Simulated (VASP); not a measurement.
# Si12HCN15 (a cell with a defect) in VASP: a series of runs, part 2 of 2

VASP 6.6.1. Earlier steps stand in the parts before.

### 3 Single point, PBE, collinear spin

The input, INCAR:

```
ALGO = Normal
EDIFF = 1E-6
ENCUT = 520
GGA = PE
GGA_COMPAT = F
ISIF = 2
ISMEAR = -1
ISPIN = 2
LASPH = T
LCHARG = F
LORBIT = 11
LREAL = F
LWAVE = F
MAGMOM = 0 0 0 0 0 0 0 0 0 0 0 0 0.13 0.23 0.01 0 0 0 0 0.12 0.23 0.01 0 0 0.02 0 0.01 0.01 0
NBANDS = 88
NELECT = 127.0
NELM = 200
NUPDOWN = 1.0
PREC = Accurate
SIGMA = 0.01
```

The input, KPOINTS:

```
k-points
0
Gamma
  1 1 1
```

The input, POSCAR:

```
Si12HCN15
1.0
    7.6633883346      0.0000000000      0.0000000000
   -3.8316941673      6.6366889768      0.0000000000
    0.0000000000      0.0000000000      5.8522779955
Si N C H
12 15 1 1
Direct
    0.2268607145      0.8168320415      0.3752084616
    0.3978661266      0.2127310187      0.1192613420
    0.8232451388      0.5867397044      0.1263919360
    0.1675616880      0.4037525226      0.3748214672
    0.5961506645      0.7691700751      0.3758072568
    0.7673737361      0.1664445528      0.1247710728
    0.2271302020      0.8113803907      0.8748817385
    0.3979188100      0.2130018113      0.6326696410
    0.8234985136      0.5873980814      0.6287639616
    0.1723780667      0.3959791801      0.8739099567
    0.5942687078      0.7622345837      0.8749630419
    0.7675626050      0.1665858811      0.6291699824
    0.3337721828      0.6638607517      0.3738016382
    0.6619376473      0.3231540538      0.1231803352
    0.9645329735      0.6548794148      0.3771129752
    0.2921799627      0.9548641345      0.1233615012
    0.6720466606      0.6977221155      0.1262817998
    0.0271172903      0.3272046598      0.1227296303
    0.6995587354      0.0276583937      0.3766580007
    0.3333357320      0.6563297407      0.8710186107
    0.6623632765      0.3238490255      0.6390228259
    0.9656597914      0.6574841949      0.8773967745
    0.2922628086      0.9553208169      0.6271238168
    0.6734216491      0.6987135144      0.6243370065
    0.3236350989      0.2863588544      0.8761460601
    0.0267973627      0.3261736957      0.6259177944
    0.6976228069      0.0220974687      0.8767973578
    0.3432326169      0.3080436386      0.3760140763
    0.4866234164      0.4502124846      0.3747877821
```

Potentials or basis: VASP PAW PBE potentials, release 64 (Si, N, C, H).

Launch:

```
$ cat potpaw_PBE.64/Si/POTCAR potpaw_PBE.64/N/POTCAR potpaw_PBE.64/C/POTCAR potpaw_PBE.64/H/POTCAR > POTCAR
$ mpirun -np 1 vasp_gam > vasp.out
```

OUTCAR:

```text
EDIFF = 1E-6
   ENCUT = 520
   GGA = PE
   ISIF = 2
   ISMEAR = -1
   ISPIN = 2
   LASPH = T
   LORBIT = 11
   LREAL = F
   NELECT = 127.0
   NELM = 200
   NUPDOWN = 1.0
   PREC = Accurate

 ion  position               nearest neighbor table
   1  0.227  0.817  0.375-  13 1.73  16 1.74  23 1.74  15 1.76   7 2.92   7 2.93   4 2.96   5 3.03
                             2 3.03   8 3.04   3 3.06   9 3.07
   2  0.398  0.213  0.119-  16 1.72  25 1.73  14 1.76  28 1.81   8 2.85   8 3.00   6 3.02   1 3.03
                             7 3.03  10 3.07   3 3.08
   3  0.823  0.587  0.126-  22 1.74  15 1.74  17 1.75  14 1.76   9 2.91   9 2.94   6 3.03   1 3.06
                             7 3.06  11 3.07   2 3.08   5 3.09
   4  0.168  0.404  0.375-  26 1.74  18 1.75  13 1.75  28 1.83  10 2.92  10 2.93   1 2.96   6 3.05
                            12 3.06   5 3.07
   5  0.596  0.769  0.376-  19 1.73  13 1.75  24 1.75  17 1.76  11 2.92  11 2.93   6 3.03   1 3.03
                            12 3.03   4 3.07   3 3.09   9 3.10
   6  0.767  0.166  0.125-  19 1.74  27 1.74  18 1.74  14 1.75  12 2.90  12 2.95   2 3.02   5 3.03
                             3 3.03   4 3.05  11 3.06  10 3.07
   7  0.227  0.811  0.875-  23 1.74  16 1.74  20 1.74  22 1.74   1 2.92   1 2.93  10 3.00  11 3.02
                             8 3.03   2 3.03   9 3.05   3 3.06
   8  0.398  0.213  0.633-  23 1.72  25 1.73  21 1.76  28 1.81   2 2.85   2 3.00  12 3.03   7 3.03
                             1 3.04  10 3.06   9 3.08
   9  0.823  0.587  0.629-  22 1.73  24 1.74  15 1.75  21 1.76   3 2.91   3 2.94  12 3.03   7 3.05
                            11 3.05   1 3.07   8 3.08   5 3.10
  10  0.172  0.396  0.874-  25 1.74  26 1.74  20 1.74  18 1.75   4 2.92   4 2.93   7 3.00  11 3.04
                            12 3.05   8 3.06   6 3.07   2 3.07
  11  0.594  0.762  0.875-  27 1.74  20 1.74  24 1.75  17 1.75   5 2.92   5 2.93   7 3.02  10 3.04
                             9 3.05  12 3.05   6 3.06   3 3.07
  12  0.768  0.167  0.629-  26 1.74  27 1.74  19 1.74  21 1.75   6 2.90   6 2.95   8 3.03   5 3.03
                             9 3.03  10 3.05  11 3.05   4 3.06
  13  0.334  0.664  0.374-   1 1.73   4 1.75   5 1.75
  14  0.662  0.323  0.123-   6 1.75   2 1.76   3 1.76
  15  0.965  0.655  0.377-   3 1.74   9 1.75   1 1.76
  16  0.292  0.955  0.123-   2 1.72   1 1.74   7 1.74
  17  0.672  0.698  0.126-   3 1.75  11 1.75   5 1.76
  18  0.027  0.327  0.123-   6 1.74   4 1.75  10 1.75
  19  0.700  0.028  0.377-   5 1.73   6 1.74  12 1.74
  20  0.333  0.656  0.871-  11 1.74  10 1.74   7 1.74
  21  0.662  0.324  0.639-  12 1.75   8 1.76   9 1.76
  22  0.966  0.657  0.877-   9 1.73   3 1.74   7 1.74
  23  0.292  0.955  0.627-   8 1.72   7 1.74   1 1.74
  24  0.673  0.699  0.624-   9 1.74  11 1.75   5 1.75
  25  0.324  0.286  0.876-   2 1.73   8 1.73  10 1.74
  26  0.027  0.326  0.626-  12 1.74   4 1.74  10 1.74
  27  0.698  0.022  0.877-  11 1.74  12 1.74   6 1.74
  28  0.343  0.308  0.376-  29 1.09   8 1.81   2 1.81   4 1.83
  29  0.487  0.450  0.375-  28 1.09

  LATTYP: Found a hexagonal cell.
 ALAT       =     7.6633883346
 C/A-ratio  =     0.7636671587

  Lattice vectors:

 A1 = (   7.6633883346,   0.0000000000,   0.0000000000)
 A2 = (  -3.8316941673,   6.6366889768,   0.0000000000)
 A3 = (   0.0000000000,   0.0000000000,   5.8522779955)

Analysis of symmetry for initial positions (statically):
=====================================================================
 Subroutine PRICEL returns:
 Original cell was already a primitive cell.

 Routine SETGRP: Setting up the symmetry group for a
 hexagonal supercell.

 Subroutine GETGRP returns: Found  1 space group operations
 (whereof  1 operations were pure point group operations)
 out of a pool of 24 trial point group operations.

The static configuration has the point symmetry C_1 .
[... 174 lines left out ...]
   IALGO  =     38    algorithm
   IMIX   =      4    mixing-type and parameters
     AMIX     =   0.40;   BMIX     =  1.00
     AMIX_MAG =   1.60;   BMIX_MAG =  1.00
  volume/ion in A,a.u.               =      10.26        69.26
  Fermi-wavevector in a.u.,A,eV,Ry     =   1.232472  2.329034 20.667069  1.518987
  Thomas-Fermi vector in A             =   2.367241
   LORBIT       =     11    0 simple, 1 ext, 2 COOP (PROOUT), +10 PAW based schemes
   GGA     = PE    functional components
   LHFCALC =     F    Hartree Fock is set to
   AEXX    =    0.0000 exact exchange contribution
   IVDW    =     0    specifies the selected vdW correction
   LEPSILON=     F    determine dielectric tensor
   LRPA    =     F    only Hartree local field effects (RPA)
 spin polarized calculation
  energy-cutoff  :      520.00
  volume of cell :      297.64
 maximum number of plane-waves:      3980
 NGX is ok and might be reduce to    60
   NGX = 29   NGY = 29   NGZ = 21

 number of electron     126.9999994 magnetization       1.0000000

 Free energy of the ion-electron system (eV)
  ---------------------------------------------------
  ext. energy  EPLUGINS =         0.00000000
  ---------------------------------------------------
  free energy    TOTEN  =      -233.09925051 eV

  energy without entropy =     -233.09867396  energy(sigma->0) =     -233.09896223

 E-fermi :   6.3665     XC(G=0): -10.6745

 val. band max:        6.3125240119   @ k =   0.0000   0.0000   0.0000
 cond. band min:       6.4204899957   @ k =   0.0000   0.0000   0.0000
 fundamental gap:      0.1079659838
 Fermi energy:         6.5731443707

 spin component 1

 k-point     1 :       0.0000    0.0000    0.0000
  band No.  band energies     occupation
      1     -11.4716      1.00000
      2     -10.0145      1.00000
      3      -9.7841      1.00000
      4      -9.7477      1.00000
      5      -9.3344      1.00000
      6      -9.2421      1.00000
[... 67 lines left out ...]
     74      12.3178      0.00000
     75      12.3709      0.00000
 Fermi energy:         6.3665070044

 spin component 2

 k-point     1 :       0.0000    0.0000    0.0000
  band No.  band energies     occupation
      1     -11.4054      1.00000
      2     -10.0066      1.00000
      3      -9.7742      1.00000
      4      -9.5313      1.00000
      5      -9.2238      1.00000
      6      -9.1488      1.00000
[... 67 lines left out ...]
     74      12.3207      0.00000
     75      12.4010      0.00000
 [bands above 75 left out]

------------------------ aborting loop because EDIFF is reached ----------------------------------------

  FORCE on cell =-STRESS in cart. coord.  units (eV):
  Direction    XX          YY          ZZ          XY          YZ          ZX
  --------------------------------------------------------------------------------------
  -------------------------------------------------------------------------------------
  Total       -9.4056629     -6.2642865      8.4979535     -2.2954698      0.0719684      0.0911267
  in kB      -50.6293960    -33.7197969     45.7433203    -12.3561995      0.3873962      0.4905227
  external PRESSURE =     -12.8686242 kB  Pullay stress =       0.0000000 kB

 VOLUME and BASIS-vectors are now :
 -----------------------------------------------------------------------------
  energy-cutoff  :      520.00
  volume of cell :      297.64
      direct lattice vectors                 reciprocal lattice vectors
     7.663388335  0.000000000  0.000000000     0.130490581  0.075338772  0.000000000
    -3.831694167  6.636688977  0.000000000     0.000000000  0.150677545  0.000000000
     0.000000000  0.000000000  5.852277995     0.000000000  0.000000000  0.170873633

 POSITION                                       TOTAL-FORCE (eV/Angst)
 -----------------------------------------------------------------------------------
     -1.39133      5.42106      2.19582        -0.528541      0.339102      0.038796
      2.23388      1.41183      0.69795        -0.714463      0.097090     -0.087002
      4.06064      3.89401      0.73968         0.274287      0.671179     -0.038957
     -0.26297      2.67958      2.19356        -0.389470     -0.648651     -0.084323
      1.62131      5.10474      2.19933         0.817075     -0.116320     -0.075970
      5.24292      1.10464      0.73020         0.669633     -0.284726      0.009293
[... 21 lines left out ...]
      1.45000      2.04439      2.20054         0.471914      0.119979     -0.012687
      2.00411      2.98792      2.19336         0.137065     -0.038686      0.014571
 -----------------------------------------------------------------------------------
    total drift:                                0.000014     -0.000675      0.000235

  FREE ENERGIE OF THE ION-ELECTRON SYSTEM (eV)
  ---------------------------------------------------
  free  energy   TOTEN  =      -233.0992505069 eV

  energy  without entropy=     -233.0986739583  energy(sigma->0) =     -233.09896223

 total charge

# of ion       s       p       d       tot
------------------------------------------
    1        0.661   0.960   0.000   1.621
    2        0.678   0.992   0.000   1.670
    3        0.658   0.951   0.000   1.609
    4        0.672   0.970   0.000   1.642
    5        0.660   0.952   0.000   1.613
    6        0.660   0.960   0.000   1.620
[... 21 lines left out ...]
   28        0.839   1.845   0.000   2.684
   29        0.635   0.058   0.000   0.693
--------------------------------------------------
tot         27.571  54.368   0.000  81.940

 magnetization (x)

# of ion       s       p       d       tot
------------------------------------------
    1       -0.001  -0.002   0.000  -0.002
    2       -0.001  -0.002   0.000  -0.003
    3       -0.001  -0.003   0.000  -0.004
    4       -0.001  -0.002   0.000  -0.003
    5       -0.001  -0.002   0.000  -0.003
    6       -0.001  -0.002   0.000  -0.003
[... 21 lines left out ...]
   28        0.001   0.020   0.000   0.021
   29       -0.001   0.000   0.000  -0.000
--------------------------------------------------
tot          0.009   0.685   0.000   0.693
```

Run time: 2.6 min. Hardware: 1 thread of Intel Xeon 8481C, shared host; peak memory 0.54 GiB.

Results:

| Item | Value |
| --- | --- |
| Free energy | -233.0993 eV |
| Largest force | 0.829 eV/Å |
| Net moment | 1.00 μB per cell |
| Site moments | Si -0.00; N +0.13, +0.21, +0.01, +0.00, +0.11, +0.02 (each value once); C +0.02; H -0.00 μB |
| Valence electrons inside the program's atomic spheres | Si 1.62, 1.67, 1.61, 1.64 (each value once); N 3.92, 3.89, 3.93, 3.96, 3.94, 3.95 (each value once); C 2.68; H 0.69 |

Forces on the atoms (eV/Å):
```
Si  -0.529  0.339  0.039
Si  -0.714  0.097 -0.087
Si   0.274  0.671 -0.039
Si  -0.389 -0.649 -0.084
Si   0.817 -0.116 -0.076
Si   0.670 -0.285  0.009
Si  -0.559  0.303  0.068
Si  -0.648  0.129  0.181
Si   0.350  0.612 -0.056
Si  -0.416 -0.675  0.112
Si   0.813 -0.053  0.071
Si   0.564 -0.322 -0.080
N   -0.047  0.032  0.055
N   -0.013  0.039 -0.209
N   -0.317 -0.161  0.005
N    0.125 -0.595  0.099
N   -0.494  0.249 -0.001
N    0.218  0.096  0.115
N   -0.129  0.584  0.022
N   -0.051 -0.015  0.138
N   -0.025 -0.026 -0.104
N   -0.298 -0.133 -0.041
N    0.100 -0.610 -0.148
N   -0.555  0.264  0.078
N    0.543 -0.515 -0.042
N    0.226  0.117 -0.011
N   -0.123  0.540 -0.014
C    0.472  0.120 -0.013
H    0.137 -0.039  0.015
```

Caveat: the k points lie up to 1.07 Å⁻¹ apart, too coarse for converged energies, forces and pressures; the cell carries a net charge on a neutralising background, which shifts energy and pressure; the cell is charged against a uniform background, so pressure and absolute levels hang on convention; the total moment is fixed, so each spin has its own Fermi level and the state may be an excited one.
